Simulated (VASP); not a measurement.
# RbAl3Cu4Cl16 (a cell with a defect) (Rb_Al) in VASP: single point with r2SCAN

Aim: the single point of RbAl3Cu4Cl16 (a cell with a defect) (Rb_Al) with r2SCAN.

All numbers are computed with VASP 6.6.1; they aren't measurements. Logs are shortened: lines on timing, memory, paths and dates and some standing lists are left out, and cuts for length are marked.

**1. The cell of the first run**

The cell holds a defect, 24 atoms: a = 7.294 Å, b = 7.294 Å, c = 9.847 Å, α = 90.00°, β = 90.00°, γ = 90.00°.

**2. Single point, r2SCAN**

File POSCAR:

```
RbAl3Cu4Cl16
1.0
    5.1573549824      5.1573549824      0.0000000000
   -5.1573549824      5.1573549824      0.0000000000
    0.0000000000      0.0000000000      9.8469236873
Al Rb Cu Cl
3 1 4 16
Direct
    0.2495506484      0.2521341414      0.2500915696
    0.2495837848      0.7515358580      0.8480593390
    0.7495057429      0.2508034682      0.6522986206
    0.7504643004      0.7495981929      0.2500992229
   -0.0259339383      0.0550682469     -0.0373661327
    0.5255177497      0.4468813718     -0.0371228990
    0.0545642805     -0.0247446974      0.5366779546
    0.4456731654      0.5265036857      0.5387015980
    0.2599379095      1.0506473520      0.8753029920
    0.7559484313      0.4654501595      0.8219917240
    0.2413159567      0.4520596855      0.8721653557
    0.7414376886      0.0386709177      0.8235942172
    0.2524619167     -0.0050303659      0.3587795339
    0.7449761942      0.4792236942      0.4729572758
    0.0353982966      0.7453709485      0.6781032120
    0.4503216222      0.2404046236      0.6253624473
    0.4622708472      0.7597993316      0.6769522564
    1.0488550816      0.2594745175      0.6274527931
    0.5063748684      0.2489644844      0.1409555876
    1.0212005796      0.7552050959      0.0273906768
   -0.0051326715      0.2570559528      0.1384206064
    0.4779168577      0.7454651717      0.0286433126
    0.2447795864      0.5066309489      0.3619539616
    0.7552703879      1.0222969135      0.4716155047
```

File INCAR.step1:

```
SYSTEM = RbAl3Cu4Cl16
PREC = Accurate
ENCUT = 520
ISMEAR = -1
SIGMA = 0.01
LREAL = Auto
LASPH = .TRUE.
NELM = 80
NBANDS = 105
NELECT = 176.0
GGA = PE
ALGO = Normal
EDIFF = 1E-4
LWAVE = .TRUE.
LCHARG = .FALSE.
```

File INCAR.step2:

```
SYSTEM = RbAl3Cu4Cl16
PREC = Accurate
ENCUT = 520
EDIFF = 1E-7
ISMEAR = -1
SIGMA = 0.01
LREAL = Auto
LASPH = .TRUE.
NELM = 80
ALGO = Normal
ISIF = 2
LWAVE = .FALSE.
LCHARG = .FALSE.
METAGGA = R2SCAN
LMIXTAU = .TRUE.
NBANDS = 105
NELECT = 176.0
ISTART = 1
```

File KPOINTS:

```
Automatic mesh
0
Gamma
  1 1 1
  0.25 0.25 0.25
```

Potentials or basis: VASP PAW PBE potentials, release 64 (Al, Rb_sv, Cu, Cl).

On the command line:

```
$ cat potpaw_PBE.64/Al/POTCAR potpaw_PBE.64/Rb_sv/POTCAR potpaw_PBE.64/Cu/POTCAR potpaw_PBE.64/Cl/POTCAR > POTCAR
$ cp INCAR.step1 INCAR
$ mpirun -np 1 vasp_std > vasp.out
$ cp INCAR.step2 INCAR
$ mpirun -np 1 vasp_std > vasp.out
```

OUTCAR:

```text
SYSTEM = RbAl3Cu4Cl16
   PREC = Accurate
   ENCUT = 520
   EDIFF = 1E-7
   ISMEAR = -1
   LREAL = Auto
   LASPH = .TRUE.
   NELM = 80
   ISIF = 2
   METAGGA = R2SCAN
   NELECT = 176.0
   ISTART = 1

 ion  position               nearest neighbor table
   1  0.250  0.252  0.250-  23 2.16  21 2.16  13 2.16  19 2.16
   2  0.250  0.752  0.848-  11 2.20   9 2.20  15 2.29  17 2.29  20 2.43  22 2.44
   3  0.750  0.251  0.652-  18 2.20  16 2.20  12 2.29  10 2.29  14 2.43  24 2.44
   4  0.750  0.750  0.250-  14 2.95  22 2.95  20 2.95  24 2.95   6 3.95   7 3.95   5 3.95   8 3.96
                            21 4.16  23 4.17  13 4.19  19 4.19  19 4.20  13 4.21
   5  0.974  0.055  0.963-  12 2.18   9 2.26  21 2.28  20 2.30   4 3.95
   6  0.526  0.447  0.963-  10 2.18  11 2.26  19 2.28  22 2.30   4 3.95
   7  0.055  0.975  0.537-  15 2.18  18 2.26  13 2.27  24 2.30   4 3.95
   8  0.446  0.527  0.539-  17 2.18  16 2.25  23 2.28  14 2.30   4 3.96
   9  0.260  0.051  0.875-   2 2.20   5 2.26
  10  0.756  0.465  0.822-   6 2.18   3 2.29
  11  0.241  0.452  0.872-   2 2.20   6 2.26
  12  0.741  0.039  0.824-   5 2.18   3 2.29
  13  0.252  0.995  0.359-   1 2.16   7 2.27   4 4.19   4 4.21
  14  0.745  0.479  0.473-   8 2.30   3 2.43   4 2.95
  15  0.035  0.745  0.678-   7 2.18   2 2.29
  16  0.450  0.240  0.625-   3 2.20   8 2.25
  17  0.462  0.760  0.677-   8 2.18   2 2.29
  18  0.049  0.259  0.627-   3 2.20   7 2.26
  19  0.506  0.249  0.141-   1 2.16   6 2.28   4 4.19   4 4.20
  20  0.021  0.755  0.027-   5 2.30   2 2.43   4 2.95
  21  0.995  0.257  0.138-   1 2.16   5 2.28   4 4.16
  22  0.478  0.745  0.029-   6 2.30   2 2.44   4 2.95
  23  0.245  0.507  0.362-   1 2.16   8 2.28   4 4.17
  24  0.755  0.022  0.472-   7 2.30   3 2.44   4 2.95

  LATTYP: Found a simple tetragonal cell.
 ALAT       =     7.2936013621
 C/A-ratio  =     1.3500770331

  Lattice vectors:

 A1 = (   5.1573549824,   5.1573549824,   0.0000000000)
 A2 = (  -5.1573549824,   5.1573549824,   0.0000000000)
 A3 = (   0.0000000000,   0.0000000000,   9.8469236873)

Analysis of symmetry for initial positions (statically):
=====================================================================
 Subroutine PRICEL returns:
 Original cell was already a primitive cell.

 Routine SETGRP: Setting up the symmetry group for a
 simple tetragonal supercell.

 Subroutine GETGRP returns: Found  1 space group operations
 (whereof  1 operations were pure point group operations)
[... 142 lines left out ...]
   NSW    =      0    number of steps for IOM
   IBRION =     -1    ionic relax: 0-MD 1-quasi-New 2-CG
   NFREE  =      0    steps in history (QN), initial steepest desc. (CG)
   ISIF   =      2    stress and relaxation
   ISYM   =      2    0-nonsym 1-usesym 2-fastsym
   POTIM  = 0.5000    time-step for ionic-motion
   TEBEG  =    0.0;   TEEND  =   0.0 temperature during run
   PSTRESS=    0.0 pullay stress
   NELECT =     176.0000    total number of electrons
   NUPDOWN=      -1.0000    fix difference up-down
   EMIN   =  10.00;   EMAX   =-10.00  energy-range for DOS
   EFERMI =   0.00;   METHOD = LEGACY
   ISMEAR =    -1;   SIGMA  =   0.01  broadening in eV -4-tet -1-fermi 0-gaus
   EFERMI_NEDOS =   21; number of points for ismear=-14 and -15
   IALGO  =     38    algorithm
   IMIX   =      4    mixing-type and parameters
     AMIX     =   0.40;   BMIX     =  1.00
     AMIX_MAG =   1.60;   BMIX_MAG =  1.00
  volume/ion in A,a.u.               =      21.83       147.29
  Fermi-wavevector in a.u.,A,eV,Ry     =   1.138110  2.150716 17.623545  1.295294
  Thomas-Fermi vector in A             =   2.274814
   LORBIT       =      0    0 simple, 1 ext, 2 COOP (PROOUT), +10 PAW based schemes
   METAGGA = R2SCAN    functional components
   LHFCALC =     F    Hartree Fock is set to
   AEXX    =    0.0000 exact exchange contribution
   IVDW    =     0    specifies the selected vdW correction
   LEPSILON=     F    determine dielectric tensor
   LRPA    =     F    only Hartree local field effects (RPA)
 non-spin polarized calculation
  energy-cutoff  :      520.00
  volume of cell :      523.82
 maximum number of plane-waves:     14118
 NGX is ok and might be reduce to    54
   NGX = 27   NGY = 27   NGZ = 37

 number of electron     176.0000009 magnetization

 Free energy of the ion-electron system (eV)
  ---------------------------------------------------
  ext. energy  EPLUGINS =         0.00000000
  ---------------------------------------------------
  free energy    TOTEN  =      -198.28591697 eV

  energy without entropy =     -198.28591697  energy(sigma->0) =     -198.28591697

 E-fermi :   3.3163     XC(G=0):  -9.4723

 val. band max:        3.0123409299   @ k =  -0.2500  -0.2500   0.2500
 cond. band min:       6.4780692402   @ k =   0.2500  -0.2500   0.2500
 fundamental gap:      3.4657283103
 Fermi energy:         3.3162904333

 k-point     1 :       0.2500    0.2500    0.2500
  band No.  band energies     occupation
      1     -24.7271      2.00000
      2     -14.9199      2.00000
      3     -14.4521      2.00000
      4     -14.4144      2.00000
      5     -14.3228      2.00000
      6     -14.0022      2.00000
[... 401 lines left out ...]
     99       8.7470      0.00000
    100       9.1993      0.00000
 [bands above 100 left out]

------------------------ aborting loop because EDIFF is reached ----------------------------------------

  FORCE on cell =-STRESS in cart. coord.  units (eV):
  Direction    XX          YY          ZZ          XY          YZ          ZX
  --------------------------------------------------------------------------------------
  -------------------------------------------------------------------------------------
  Total       36.1672102     33.7176126     26.2632451     -0.0038643     -0.0886384      0.0153151
  in kB      110.6218647    103.1294688     80.3293680     -0.0118195     -0.2711115      0.0468431
  external PRESSURE =      98.0269005 kB  Pullay stress =       0.0000000 kB

 VOLUME and BASIS-vectors are now :
 -----------------------------------------------------------------------------
  energy-cutoff  :      520.00
  volume of cell :      523.82
      direct lattice vectors                 reciprocal lattice vectors
     5.157354982  5.157354982  0.000000000     0.096948921  0.096948921  0.000000000
    -5.157354982  5.157354982  0.000000000    -0.096948921  0.096948921  0.000000000
     0.000000000  0.000000000  9.846923687     0.000000000  0.000000000  0.101554560

 POSITION                                       TOTAL-FORCE (eV/Angst)
 -----------------------------------------------------------------------------------
     -0.01332      2.58737      2.46263         0.002051      0.001076     -0.002262
     -2.58875      5.16313      8.35078         0.003529     -0.001197     -0.017658
      2.57198      5.15895      6.42313        -0.005487      0.007793      0.009597
      0.00447      7.73635      2.46271         0.004129      0.001157      0.002507
      4.73960      5.30761      9.47898        -0.158205     -0.005150      0.016850
      0.40556      5.01501      9.48138         0.174823     -0.023361      0.015762
[... 16 lines left out ...]
     -1.35046      3.87529      3.56413        -0.132092     -0.143457     -0.301369
      3.78020      4.01019      4.64396        -0.231162     -0.138536     -0.103767
 -----------------------------------------------------------------------------------
    total drift:                                0.026920     -0.016733     -0.005857

  FREE ENERGIE OF THE ION-ELECTRON SYSTEM (eV)
  ---------------------------------------------------
  free  energy   TOTEN  =      -198.2859169659 eV

  energy  without entropy=     -198.2859169659  energy(sigma->0) =     -198.28591697
```

OUTCAR.step1:

```text
SYSTEM = RbAl3Cu4Cl16
   PREC = Accurate
   ENCUT = 520
   ISMEAR = -1
   LREAL = Auto
   LASPH = .TRUE.
[... 685 lines left out ...]
      0.40556      5.01501      9.48138         0.161312     -0.014912      0.060130
[... 16 lines left out ...]
     -1.35046      3.87529      3.56413        -0.263723     -0.071168     -0.260363
      3.78020      4.01019      4.64396        -0.241037     -0.208552     -0.192334
 -----------------------------------------------------------------------------------
    total drift:                               -0.007657      0.005823     -0.002385

  FREE ENERGIE OF THE ION-ELECTRON SYSTEM (eV)
  ---------------------------------------------------
  free  energy   TOTEN  =       -74.5812272867 eV

  energy  without entropy=      -74.5812272867  energy(sigma->0) =      -74.58122729
```

Wall time 16 min (1 thread of AMD EPYC 9R14 (Zen 4), shared host); peak memory 0.63 GiB.

Results:

- Free energy: -198.2859 eV
- Largest force: 0.359 eV/Å

Forces on the atoms (eV/Å):
```
Al   0.002  0.001 -0.002
Al   0.004 -0.001 -0.018
Al  -0.005  0.008  0.010
Rb   0.004  0.001  0.003
Cu  -0.158 -0.005  0.017
Cu   0.175 -0.023  0.016
Cu   0.162  0.012 -0.013
Cu  -0.165 -0.001 -0.027
Cl   0.254  0.081 -0.065
Cl   0.142  0.168 -0.144
Cl  -0.256 -0.068 -0.031
Cl  -0.117 -0.180 -0.141
Cl   0.127  0.144 -0.279
Cl   0.219  0.144 -0.116
Cl   0.140 -0.169  0.142
Cl   0.255 -0.083  0.063
Cl  -0.123  0.176  0.148
Cl  -0.254  0.066  0.039
Cl   0.125 -0.145  0.285
Cl   0.206 -0.132  0.112
Cl  -0.135  0.142  0.301
Cl  -0.237  0.148  0.107
Cl  -0.132 -0.143 -0.301
Cl  -0.231 -0.139 -0.104
```

Caveat: the k points lie up to 0.86 Å⁻¹ apart; the cell carries a net charge on a neutralising background, which shifts energy and pressure; the cell is charged against a uniform background, so pressure and absolute levels hang on convention; the PAW data sets were made with another functional, which shifts forces and pressure a little.
